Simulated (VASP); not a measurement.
# Ba3AsN (R-3m) in VASP: single point with PBEsol

Aim: the single point of Ba3AsN with PBEsol.

Program: VASP 6.6.1. These are calculated values, not measurements. Logs are shortened: lines on timing, memory, paths and dates and some standing lists are left out, and cuts for length are marked.

### Step 1. The cell of the first run

The structure is trigonal, space group R-3m (No. 166). The conventional cell has a = 7.683 Å, b = 7.683 Å, c = 9.695 Å, α = 90.00°, β = 90.00°, γ = 120.00°. Ba (site symmetry 2/m) has 2 N at 2.74 Å within 3.6 Å. As (site symmetry -3m) has 12 Ba at 3.84 to 3.92 Å and 8 N at 4.72 to 4.85 Å within 5.0 Å. N (site symmetry -3m) has 6 Ba at 2.74 Å within 3.6 Å.

### Step 2. Single point, PBEsol

The input, INCAR:

```
SYSTEM = Ba3AsN
PREC = Accurate
ENCUT = 600
EDIFF = 1E-6
ISMEAR = 0
SIGMA = 0.05
LREAL = .FALSE.
LASPH = .TRUE.
NELM = 120
ALGO = Normal
ISIF = 2
LWAVE = .FALSE.
LCHARG = .FALSE.
GGA = PS
NBANDS = 28
GGA_COMPAT = .FALSE.
```

The input, KPOINTS:

```
regular mesh
0
G
  4 4 4
  0 0 0
```

The input, POSCAR:

```
Ba3AsN
1.0
    5.4875850000      0.0548758500      0.0548758500
    0.0548758500      5.4875850000      0.0548758500
    0.0548758500      0.0548758500      5.4875850000
Ba As N
3 1 1
Direct
    0.0000000000      0.5000000000      0.5000000000
    0.5000000000      0.0000000000      0.5000000000
    0.5000000000      0.5000000000      0.0000000000
    0.0000000000      0.0000000000      0.0000000000
    0.5000000000      0.5000000000      0.5000000000
```

Potentials or basis: VASP PAW PBE potentials, release 64 (Ba_sv, As, N).

Run with:

```bash
$ cat potpaw_PBE.64/Ba_sv/POTCAR potpaw_PBE.64/As/POTCAR potpaw_PBE.64/N/POTCAR > POTCAR
$ mpirun -np 1 vasp_std > vasp.out
```

OUTCAR:

```text
SYSTEM = Ba3AsN
   PREC = Accurate
   ENCUT = 600
   EDIFF = 1E-6
   ISMEAR = 0
   LREAL = .FALSE.
   LASPH = .TRUE.
   NELM = 120
   ISIF = 2
   GGA = PS

 ion  position               nearest neighbor table
   1  0.000  0.500  0.500-   5 2.74   5 2.74   2 3.84   2 3.84   3 3.84   3 3.84   2 3.92   3 3.92
                             3 3.92   2 3.92
   2  0.500  0.000  0.500-   5 2.74   5 2.74   1 3.84   3 3.84   3 3.84   1 3.84   1 3.92   3 3.92
                             3 3.92   1 3.92
   3  0.500  0.500  0.000-   5 2.74   5 2.74   2 3.84   1 3.84   2 3.84   1 3.84   1 3.92   2 3.92
                             2 3.92   1 3.92
   4  0.000  0.000  0.000-
   5  0.500  0.500  0.500-   1 2.74   2 2.74   3 2.74   3 2.74   2 2.74   1 2.74

  LATTYP: Found a trigonal (rhomboedric) cell.
 ALAT       =     5.4881337311
 COS(alpha) =     0.0200959808

  Lattice vectors:

 A1 = (   5.4875850000,   0.0548758500,   0.0548758500)
 A2 = (   0.0548758500,   5.4875850000,   0.0548758500)
 A3 = (   0.0548758500,   0.0548758500,   5.4875850000)

Analysis of symmetry for initial positions (statically):
=====================================================================
 Subroutine PRICEL returns:
 Original cell was already a primitive cell.

 Routine SETGRP: Setting up the symmetry group for a
 trigonal (rhombohedral) supercell.

 Subroutine GETGRP returns: Found 12 space group operations
 (whereof 12 operations were pure point group operations)
 out of a pool of 12 trial point group operations.

The static configuration has the point symmetry D_3d.

Analysis of symmetry for dynamics (positions and initial velocities):
=====================================================================
 Subroutine PRICEL returns:
 Original cell was already a primitive cell.

 Routine SETGRP: Setting up the symmetry group for a
 trigonal (rhombohedral) supercell.

 Subroutine GETGRP returns: Found 12 space group operations
 (whereof 12 operations were pure point group operations)
 out of a pool of 12 trial point group operations.

The dynamic configuration has the point symmetry D_3d.

 Subroutine INISYM returns: Found 12 space group operations
 (whereof 12 operations are pure point group operations),
 and found     1 'primitive' translations

----------------------------------------------------------------------------------------

                                     Primitive cell

  volume of cell :     165.2016

  direct lattice vectors                    reciprocal lattice vectors
     5.487585000  0.054875850  0.054875850     0.182265616 -0.001804610 -0.001804610
     0.054875850  5.487585000  0.054875850    -0.001804610  0.182265616 -0.001804610
     0.054875850  0.054875850  5.487585000    -0.001804610 -0.001804610  0.182265616

  length of vectors
     5.488133731  5.488133731  5.488133731     0.182283482  0.182283482  0.182283482

  position of ions in fractional coordinates (direct lattice)
     1.000000000  0.500000000  0.500000000
     0.500000000  1.000000000  0.500000000
     0.500000000  0.500000000  0.000000000
     0.000000000  0.000000000  0.000000000
     0.500000000  0.500000000  0.500000000

  ion indices of the primitive-cell ions
   primitive index   ion index
                 1           1
                 2           2
                 3           3
                 4           4
                 5           5

----------------------------------------------------------------------------------------

 KPOINTS: regular mesh

Automatic generation of k-mesh.
 Grid dimensions read from file:
 generate k-points for:    4    4    4

 Generating k-lattice:

  Cartesian coordinates                     Fractional coordinates (reciprocal lattice)
     0.045566404 -0.000451153 -0.000451153     0.250000000 -0.000000000  0.000000000
    -0.000451153  0.045566404 -0.000451153    -0.000000000  0.250000000  0.000000000
    -0.000451153 -0.000451153  0.045566404     0.000000000  0.000000000  0.250000000

  Length of vectors
     0.045570871  0.045570871  0.045570871

  Shift w.r.t. Gamma in fractional coordinates (k-lattice)
     0.000000000  0.000000000  0.000000000

 Subroutine IBZKPT returns following result:
 ===========================================

 Found     13 irreducible k-points:

 Following reciprocal coordinates:
            Coordinates               Weight
  0.000000  0.000000  0.000000      1.000000
  0.250000 -0.000000  0.000000      6.000000
  0.500000 -0.000000  0.000000      3.000000
  0.250000  0.250000  0.000000      6.000000
  0.500000  0.250000 -0.000000     12.000000
 -0.250000  0.250000  0.000000      6.000000
  0.500000  0.500000  0.000000      3.000000
  0.250000  0.250000  0.250000      2.000000
  0.500000  0.250000  0.250000      6.000000
 -0.250000  0.250000  0.250000      6.000000
  0.500000  0.500000  0.250000      6.000000
 -0.250000  0.500000  0.250000      6.000000
  0.500000  0.500000  0.500000      1.000000
   k-points           NKPTS =     13   k-points in BZ     NKDIM =     13   number of bands    NBANDS=     28
   number of dos      NEDOS =    301   number of ions     NIONS =      5
   total plane-waves  NPLWV = 110592
   dimension x,y,z NGX =    48 NGY =   48 NGZ =   48
   dimension x,y,z NGXF=    96 NGYF=   96 NGZF=   96
   ions per type =               3   1   1
   NGX,Y,Z   is equivalent  to a cutoff of  14.54, 14.54, 14.54 a.u.
   NGXF,Y,Z  is equivalent  to a cutoff of  29.08, 29.08, 29.08 a.u.
 SYSTEM =  Ba3AsN
   PREC   = accura    normal or accurate (medium, high low for compatibility)
   ISTART =      0    job   : 0-new  1-cont  2-samecut
   ICHARG =      2    charge: 1-file 2-atom 10-const
   ISPIN  =      1    spin polarized calculation?
   LNONCOLLINEAR =      F non collinear calculations
   LSORBIT =      F    spin-orbit coupling
   LASPH  =      T    aspherical Exc in radial PAW
   ENCUT  =  600.0 eV  44.10 Ry    6.64 a.u.  10.96 10.96 10.96*2*pi/ulx,y,z
   NELM   =    120;   NELMIN=  2; NELMDL= -5     # of ELM steps
   EDIFF  = 0.1E-05   stopping-criterion for ELM
   LREAL  =      F    real-space projection
   EDIFFG = 0.1E-04   stopping-criterion for IOM
   NSW    =      0    number of steps for IOM
   IBRION =     -1    ionic relax: 0-MD 1-quasi-New 2-CG
   NFREE  =      0    steps in history (QN), initial steepest desc. (CG)
   ISIF   =      2    stress and relaxation
   ISYM   =      2    0-nonsym 1-usesym 2-fastsym
   POTIM  = 0.5000    time-step for ionic-motion
   TEBEG  =    0.0;   TEEND  =   0.0 temperature during run
   PSTRESS=    0.0 pullay stress
   NELECT =      40.0000    total number of electrons
   NUPDOWN=      -1.0000    fix difference up-down
   EMIN   =  10.00;   EMAX   =-10.00  energy-range for DOS
   EFERMI =   0.00;   METHOD = LEGACY
   ISMEAR =     0;   SIGMA  =   0.05  broadening in eV -4-tet -1-fermi 0-gaus
   EFERMI_NEDOS =   21; number of points for ismear=-14 and -15
   IALGO  =     38    algorithm
   IMIX   =      4    mixing-type and parameters
     AMIX     =   0.40;   BMIX     =  1.00
     AMIX_MAG =   1.60;   BMIX_MAG =  1.00
  volume/ion in A,a.u.               =      33.04       222.97
  Fermi-wavevector in a.u.,A,eV,Ry     =   1.020368  1.928215 14.165710  1.041150
  Thomas-Fermi vector in A             =   2.153933
   LORBIT       =      0    0 simple, 1 ext, 2 COOP (PROOUT), +10 PAW based schemes
   GGA     = PS    functional components
   LHFCALC =     F    Hartree Fock is set to
   AEXX    =    0.0000 exact exchange contribution
   IVDW    =     0    specifies the selected vdW correction
   LEPSILON=     F    determine dielectric tensor
   LRPA    =     F    only Hartree local field effects (RPA)
 non-spin polarized calculation
 Gauss-broadening in eV      SIGMA  =   0.05
  energy-cutoff  :      600.00
  volume of cell :      165.20
 maximum number of plane-waves:      5556
 NGX is ok and might be reduce to    48
   NGX = 21   NGY = 21   NGZ = 21

 number of electron      39.9999998 magnetization

 Free energy of the ion-electron system (eV)
  ---------------------------------------------------
  ext. energy  EPLUGINS =         0.00000000
  ---------------------------------------------------
  free energy    TOTEN  =       -23.61744870 eV

  energy without entropy =      -23.61574288  energy(sigma->0) =      -23.61659579

 E-fermi :   2.6806     XC(G=0):  -8.8890

 val. band max:        2.6376512046   @ k =   0.0000   0.0000   0.0000
 cond. band min:       2.6870408840   @ k =   0.0000   0.0000   0.0000
 fundamental gap:      0.0493896794
 Fermi energy:         2.6805834869

 k-point     1 :       0.0000    0.0000    0.0000
  band No.  band energies     occupation
      1     -25.3897      2.00000
      2     -25.1524      2.00000
      3     -25.1524      2.00000
      4     -11.1725      2.00000
      5     -11.0499      2.00000
      6     -11.0499      2.00000
[... 20 lines left out ...]
     27       6.1487      0.00000
     28       6.4897      0.00000

 k-point     2 :       0.2500   -0.0000    0.0000
  band No.  band energies     occupation
      1     -25.3597      2.00000
      2     -25.1824      2.00000
      3     -25.1519      2.00000
      4     -11.1441      2.00000
      5     -11.0326      2.00000
      6     -10.9639      2.00000
[... 20 lines left out ...]
     27       5.7474      0.00000
     28       6.8519      0.00000

 k-point     3 :       0.5000   -0.0000    0.0000
  band No.  band energies     occupation
      1     -25.3116      2.00000
      2     -25.2305      2.00000
      3     -25.1515      2.00000
      4     -11.1424      2.00000
      5     -10.9436      2.00000
      6     -10.8313      2.00000
[... 275 lines left out ...]
      3     -25.1924      2.00000
      4     -11.8912      2.00000
      5     -10.9791      2.00000
      6     -10.9232      2.00000
[... 20 lines left out ...]
     27       6.1990      0.00000
     28       6.5828      0.00000

 k-point    13 :       0.5000    0.5000    0.5000
  band No.  band energies     occupation
      1     -25.2450      2.00000
      2     -25.2194      2.00000
      3     -25.2194      2.00000
      4     -12.3372      2.00000
      5     -11.0931      2.00000
      6     -11.0504      2.00000
[... 20 lines left out ...]
     27       5.2987      0.00000
     28       7.0113      0.00000

------------------------ aborting loop because EDIFF is reached ----------------------------------------

  FORCE on cell =-STRESS in cart. coord.  units (eV):
  Direction    XX          YY          ZZ          XY          YZ          ZX
  --------------------------------------------------------------------------------------
  -------------------------------------------------------------------------------------
  Total       -2.0143655     -2.0143655     -2.0143655     -0.4609793     -0.4609793     -0.4609793
  in kB      -19.5359487    -19.5359487    -19.5359487     -4.4707220     -4.4707220     -4.4707220
  external PRESSURE =     -19.5359487 kB  Pullay stress =       0.0000000 kB

 VOLUME and BASIS-vectors are now :
 -----------------------------------------------------------------------------
  energy-cutoff  :      600.00
  volume of cell :      165.20
      direct lattice vectors                 reciprocal lattice vectors
     5.487585000  0.054875850  0.054875850     0.182265616 -0.001804610 -0.001804610
     0.054875850  5.487585000  0.054875850    -0.001804610  0.182265616 -0.001804610
     0.054875850  0.054875850  5.487585000    -0.001804610 -0.001804610  0.182265616

 POSITION                                       TOTAL-FORCE (eV/Angst)
 -----------------------------------------------------------------------------------
      0.05488      2.77123      2.77123         0.000000     -0.000000     -0.000000
      2.77123      0.05488      2.77123         0.000000     -0.000000      0.000000
      2.77123      2.77123      0.05488        -0.000000      0.000000     -0.000000
      0.00000      0.00000      0.00000        -0.000000     -0.000000     -0.000000
      2.79867      2.79867      2.79867         0.000000      0.000000     -0.000000
 -----------------------------------------------------------------------------------
    total drift:                                0.000000     -0.000000     -0.000000

  FREE ENERGIE OF THE ION-ELECTRON SYSTEM (eV)
  ---------------------------------------------------
  free  energy   TOTEN  =       -23.6174486956 eV

  energy  without entropy=      -23.6157428755  energy(sigma->0) =      -23.61659579
```

It took 83 s on 1 thread of Intel Xeon 8481C, shared host; peak memory 0.35 GiB.

Results:

- Free energy: -23.6174 eV
- Pressure: -2.0 GPa
- Band gap on the k mesh: zero (filled and empty bands touch)

Caveat: semilocal functionals underestimate gaps, and a narrow one can read as zero; the PAW data sets were made with another functional, which shifts forces and pressure a little; spin-orbit coupling is left out, which moves the levels of the heavy elements.

The gap in the log of VASP goes by the Fermi energy; the results here count the filled bands.